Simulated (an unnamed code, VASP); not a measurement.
## PbSe (Clausthalite): VASP beside the unnamed code

Wanted: the spread between two codes on one cell, functional and k mesh. The cell is taken from a series of runs on this material, whose earlier steps may have relaxed, scaled, displaced or heated it; both programs get it as it stands.

Method: plane waves, with VASP 6.6.1 beside it; PBE, in the unnamed code.

In doubt: the program warns that the response may not be converged on this k-mesh, which bears on the force constants and all frequencies.

### 1. The structure

It takes space group R-3m (No. 166, trigonal). The conventional cell has a = 4.485 Å, b = 4.485 Å, c = 10.552 Å, α = 90.00°, β = 90.00°, γ = 120.00°. Nearest to Se lie 6 Pb at 3.13 Å. Pb has 6 Se at 3.13 Å nearest. Farther neighbours and most contacts between anions are not listed.

Structure file:

```cif
data_structure
_symmetry_space_group_name_H-M 'P 1'
_symmetry_Int_Tables_number 1
_cell_length_a 4.3677
_cell_length_b 4.3677
_cell_length_c 4.3677
_cell_angle_alpha 61.779
_cell_angle_beta 61.779
_cell_angle_gamma 61.779
_cell_volume 61.26
loop_
_atom_site_label
_atom_site_type_symbol
_atom_site_fract_x
_atom_site_fract_y
_atom_site_fract_z
_atom_site_occupancy
Se1 Se 0.50000 0.50000 0.50000 1
Pb2 Pb 0.00000 0.00000 0.00000 1
```

### 2. The unnamed code: zone-centre phonons, PBE

The unnamed code runs on its PAW soft_1 files.

Second derivatives magnify differences that forces hide, and they need a tight electronic threshold.

Input file input.yaml:

```yaml
crystal:
  lattice:
    - [-0.0832411814, 3.0878355739, 3.0878355739]
    - [3.0878355739, -0.0832411814, 3.0878355739]
    - [3.0878355739, 3.0878355739, -0.0832411814]
  atoms:
    - { symbol: Se, position: [0.5, 0.5, 0.5] }
    - { symbol: Pb, position: [0.0, 0.0, 0.0] }
kpoints:
  mp_grid: { grid: [16, 16, 16] }
hamiltonian:
  xc: pbe
  pseudopotentials: { kind: paw, paw: { folder: soft_1 } }
scf:
  occupations: { method: fixed }
output:
  eigenvalues: true
phonons:
  method: dfpt
  dielectric: true
  rigid_motions: translations
```

Started as:

```
$ dft run input.yaml --threads 4 --pin off --max-ram 10240MiB --backend cpu --events-out ev --progress --plain --runs-dir out
```

Numbers of over 12 decimals in the logs are rounded to 6 here.

The log of the run:

```text
Engine: dft, aarch64-unknown-linux-gnu
Pseudopotentials: kind: paw
Pseudopotential: Se, paw, valence charge 16, recommended cutoff 420 eV (normal), soft_1/Se.paw
Pseudopotential: Pb, paw, valence charge 14, recommended cutoff 420 eV (normal), soft_1/Pb.paw
Functional definition: PBE
  parameter kappa = 0.804
  parameter beta = 0.066725
  exchange = pbe_x(kappa = kappa, mu = beta*pi^2/3)
  correlation = pbe_c(beta = beta)
Crystal: 2 atoms, lattice volume = 61.264 Å³
Basis set: ecut = 420 eV, 1217 PW (Γ), exchange–correlation on 60×60×60 points (8 copies of the dense FFT grid, shifted against one another)
Bands: 19, of which v1, the nominal top of the filled ones, is band 15 counted from 1 (14 counted from 0)
Symmetry: 12 space group operations
k-points: 1098 of 4096 (irreducible under 2 space group operations, time reversal used)
Non-local potential: Se, projectors of the file, l = 0: 2, l = 1: 2, l = 2: 3, l = 3: 1
Non-local potential: Pb, projectors of the file, l = 0: 2, l = 1: 2, l = 2: 2, l = 3: 1
PAW form: soft (Blöchl's): semilocal exchange-correlation on the pseudo side does not see the compensation charge
PAW one-centre angular grid: Se, 590 points (default); XC on 64 Gauss nodes
PAW one-centre angular grid: Pb, 590 points (default); XC on 64 Gauss nodes
Initial density: superposition of atomic densities (chi_scale 0.1, normalization cell, long waves kept (reshape's long-wave potential 0.00 eV rms))
Initial wavefunctions: pseudopotential atomic-orbital guess
Functional: x = pbe(κ = 0.804, μ = 0.219515), c = pbe(β = 0.066725)
SCF iter   1: F=—  HF=-17379.152676 eV  |F-HF|=—  |Δ(HF+E_count)|=         —  Δρ=2.15e-2  dr2=4.95e-1  ethr=3.10e-3  ⟨swp⟩=5.0  Hψ=86061  notcnv=0  defer=1803
preconditioner: auto → none  [insulator: Δε(μ)=0.498 eV  Ē_g=15.016 eV  n_scr=14 (ndim 8)  ℏωp=21.2 eV  f_vac=0.002  ε∞_Penn≈3.0]
SCF iter   2: F=—  HF=-17379.053607 eV  |F-HF|=—  |Δ(HF+E_count)|=   9.91e-2  Δρ=9.82e-3  dr2=6.53e-2  ethr=1.65e-3  ⟨swp⟩=2.8  Hψ=36212  notcnv=0  defer=2073
SCF iter   3: F=—  HF=-17379.039872 eV  |F-HF|=—  |Δ(HF+E_count)|=   1.37e-2  Δρ=4.54e-3  dr2=1.24e-2  ethr=2.18e-4  ⟨swp⟩=2.9  Hψ=42741  notcnv=0  defer=2111
SCF iter   4: F=—  HF=-17379.040988 eV  |F-HF|=—  |Δ(HF+E_count)|=   1.12e-3  Δρ=1.62e-3  dr2=1.51e-3  ethr=4.12e-5  ⟨swp⟩=2.9  Hψ=38124  notcnv=0  defer=2187
SCF iter   5: F=—  HF=-17379.041205 eV  |F-HF|=—  |Δ(HF+E_count)|=   2.17e-4  Δρ=2.75e-4  dr2=4.30e-5  ethr=5.02e-6  ⟨swp⟩=2.9  Hψ=38817  notcnv=0  defer=2187
SCF iter   6: F=—  HF=-17379.041232 eV  |F-HF|=—  |Δ(HF+E_count)|=   2.70e-5  Δρ=3.85e-5  dr2=9.07e-7  ethr=1.43e-7  ⟨swp⟩=3.0  Hψ=37322  notcnv=0  defer=1348
SCF iter   7: F=—  HF=-17379.041233 eV  |F-HF|=—  |Δ(HF+E_count)|=   6.89e-7  Δρ=5.41e-6  dr2=1.66e-8  ethr=3.02e-9  ⟨swp⟩=2.0  Hψ=37332  notcnv=0
SCF iter   8: F=—  HF=-17379.041233 eV  |F-HF|=—  |Δ(HF+E_count)|=   1.37e-8  Δρ=1.33e-6  dr2=6.07e-10  ethr=5.55e-11  ⟨swp⟩=2.0  Hψ=26083  notcnv=0
SCF iter   9: F=-17379.041233 eV  HF=-17379.041233 eV  |F-HF|=7.28e-12  |Δ(HF+E_count)|=   1.86e-9  Δρ=1.55e-7  dr2=9.51e-12  ethr=1.00e-12  ⟨swp⟩=9.0  Hψ=133696  notcnv=0
SCF 1 converged in 9 iterations: F = -17379.041233 eV  dr2 = 9.51e-12
  greatest PAW one-centre occupation: 1.000 electrons in one spin orbital (limit 2), on the Se atom at site 0 (counted from 0), in its partial waves of l = 2
NSCF: frozen V_eff on 12 k-points
DFPT response loops at Γ: preconditioner auto → Resta (q_TF=auto, 2.422 Å⁻¹)  ε∞=14.8 (no band partly filled); β = 1.00, the filter's whole step (`scf.mixing.beta` (0.50) is not read by the response loops at its default; to damp them type it under 1.00, their step now; it binds the ground state too); Broyden in place of MSR1
── the response to a field inside a basis, on 16×16×16 k-points: an SCF that follows is theirs, and a resumed run solves both again ──
Bands: 16, of which v1, the nominal top of the filled ones, is band 15 counted from 1 (14 counted from 0)
k-points: 408 of 4096
Initial density: handed on by an earlier stage of this run
Initial wavefunctions: pseudopotential atomic-orbital guess (no wavefunctions were taken with the density)
Eigensolver: Dense (408 Hₖ)
SCF iter   1: F=—  HF=-17379.036927 eV  |F-HF|=—  |Δ(HF+E_count)|=         —  Δρ=1.01e-4  dr2=1.31e-6  ethr=1.00e-1
preconditioner: auto → none  [insulator: Δε(μ)=0.420 eV  Ē_g=13.202 eV  n_scr=14 (ndim 8)  ℏωp=21.2 eV  f_vac=0.029  ε∞_Penn≈3.6]
SCF iter   2: F=—  HF=-17379.036928 eV  |F-HF|=—  |Δ(HF+E_count)|=   1.18e-6  Δρ=4.98e-5  dr2=3.44e-7  ethr=4.37e-9
SCF iter   3: F=-17379.036928 eV  HF=-17379.036928 eV  |F-HF|=5.82e-11  |Δ(HF+E_count)|=   5.87e-7  Δρ=1.09e-5  dr2=4.07e-8  ethr=1.15e-9
SCF 1 converged in 3 iterations: F = -17379.036928 eV  dr2 = 4.07e-8
DFPT response loops at Γ: preconditioner auto → none (the input reference at scf.mixing.eps_inf says where Resta's filter doesn't serve); β = 0.50; Broyden in place of MSR1
WARN: field response: ε∞ stands inside a basis, on 16×16×16 points; the force constants stand on the 16×16×16 k-mesh, whose period is 13.70 times the interband length at k = (0.0000, 0.0000, -0.5000), direct gap 0.481 eV, under 14: take them and everything formed from them as unconverged, and compare with a denser kpoints.mp_grid
SCF converged after 9 iterations
Free energy (F): -17379.041233 eV
Harris-Foulkes:  -17379.041233 eV  (|F-HF|=7.28e-12)
Internal energy: -17379.041233 eV  (E = F + TS)
E sigma→0 (E₀):  -17379.041233 eV
Fermi energy:    7.921262 eV
--- Per-component energies (eV) ---
  E_band       = -451.849745
  E_kinetic    = 401.120052
  E_local      = -3823.605159  (includes V_loc(G=0)·N_el)
  E_nonlocal   = -49.211219
  E_hartree    = 1851.157176
  E_xc         = -291.248263
  E_vxc        = -228.494195  (∫ρ·V_xc dr)
  E_paw        = -12520.876962  (= ΣΔE_a)
  E_vpaw       = -453.973142  (= ΣTr[D̂ρ^β])
  E_aug_tail   = -0.000359  (compensation charges beyond the density's cutoff)
  E_ewald      = -2946.376500
  E_smearing   = -0.000000  (= −TS)
  E_closure    = 0.000000  (closes the sum)
  Σ components = -17379.041233   (vs F -17379.041233, Δ=0.00e0)
--- Band table (eV; the first three rows and the last of 1098) ---
  k-point 0: bands = [... 11 lower, 1.5000, 6.2402, 6.2402, 6.5257, 12.4344, 12.5133, 12.5133, 14.4160]
  k-point 1: bands = [... 11 lower, 1.4160, 6.2518, 6.2982, 6.5342, 12.1755, 12.3012, 12.3394, 14.4169]
  k-point 2: bands = [... 11 lower, 1.1833, 6.2864, 6.4454, 6.5695, 11.5207, 11.9088, 11.9174, 14.3762]
  k-point 1097: bands = [... 11 lower, -0.4208, 6.6000, 6.6000, 7.7182, 8.1970, 9.5589, 9.5589, 16.4589]
--- Phonons (Γ-DFPT): 2 representative perturbations + reference, on 1098 of 4096 k-points (Σ response iterations 6) ---
  k mesh reduced under 2 symmetry operations, with k and −k counted as one. Each operation leaves every solved perturbation unchanged. A smaller set is not considered because the run solves the response to a homogeneous field
  ASR residual: 1.276e-4 → 0.000e0 eV/Å²; symmetrization residual: 2.394e-5 eV/Å²
  ASR residual per site (eV/Å²): 7.23e-5 1.28e-4
  Γ frequencies (cm⁻¹): -23.66 -23.66 0.00 0.00 0.00 33.88
  ε∞ (high-frequency dielectric tensor):
       19.521116    -0.512800    -0.512800
       -0.512800    19.521116    -0.512800
       -0.512800    -0.512800    19.521116
  softest optical mode at Γ: -23.66 cm⁻¹; the repairs (sum rule, projections) moved no ω² at Γ by more than (0.89 cm⁻¹)²
  Born effective charges Z* (e; rows j = field, columns β = displacement):
    site 0:
        -4.80908    0.18896    0.18896
         0.18896   -4.80908    0.18896
         0.18896    0.18896   -4.80908
    site 1:
         4.80908   -0.18896   -0.18896
        -0.18896    4.80908   -0.18896
        -0.18896   -0.18896    4.80908
  Z* charge neutrality: 1.083e-3 e pre-enforcement
  solved inside a basis spanned on kpoints, on 16×16×16 k-points, its susceptibility summed on 20×20×20: ε∞ is read to err by 8.4e-2, Z* by 3.0e-2 e (field_mesh: kpoints solves on kpoints); Z* is corrected for what the basis lacks
  optical modes at Γ without the LO–TO term, one row a degenerate level:
      ω (cm⁻¹)  modes    IR ((D/Å)²/amu)
        -23.66      2            20.1586
         33.88      1             7.9225
  optical modes at Γ + LO–TO along q̂ = [1.0000, 0.0000, 0.0000]:
      ω (cm⁻¹)  modes    IR ((D/Å)²/amu)
        -23.66      1            10.0793
         25.08      1             8.6263
        129.04      1             9.3755
  optical modes at Γ + LO–TO along q̂ = [0.0000, 1.0000, 0.0000]:
      ω (cm⁻¹)  modes    IR ((D/Å)²/amu)
        -23.66      1            10.0793
         25.08      1             8.6263
        129.04      1             9.3755
  optical modes at Γ + LO–TO along q̂ = [0.0000, 0.0000, 1.0000]:
      ω (cm⁻¹)  modes    IR ((D/Å)²/amu)
        -23.66      1            10.0793
         25.08      1             8.6263
        129.04      1             9.3755
```

Wall time 3 min (4 threads of Arm Neoverse V2, shared host); peak memory 4.4 GiB.

Reading the cycles: dr2 is the Hartree energy of the density residual (eV), the measure of convergence; HF is the Harris–Foulkes estimate of the energy, which meets the free energy F at convergence.

(Part 1 of 3 ends here.)

[Lines on the potential files, build, host, timing and source positions are cut from VASP's logs without a mark.]

[Logs are printed without paths, hosts, clocks, repeated set-up lines and the standing remarks that a program may print on its own settings, such as how far it seeks lower states.]

[Hosts, paths, dates, database ids (printed as entryN), source tags and the programs' standing remarks are cut or masked in the printed files.]

[VASP runs that did not converge can be left out without a line of their own.]
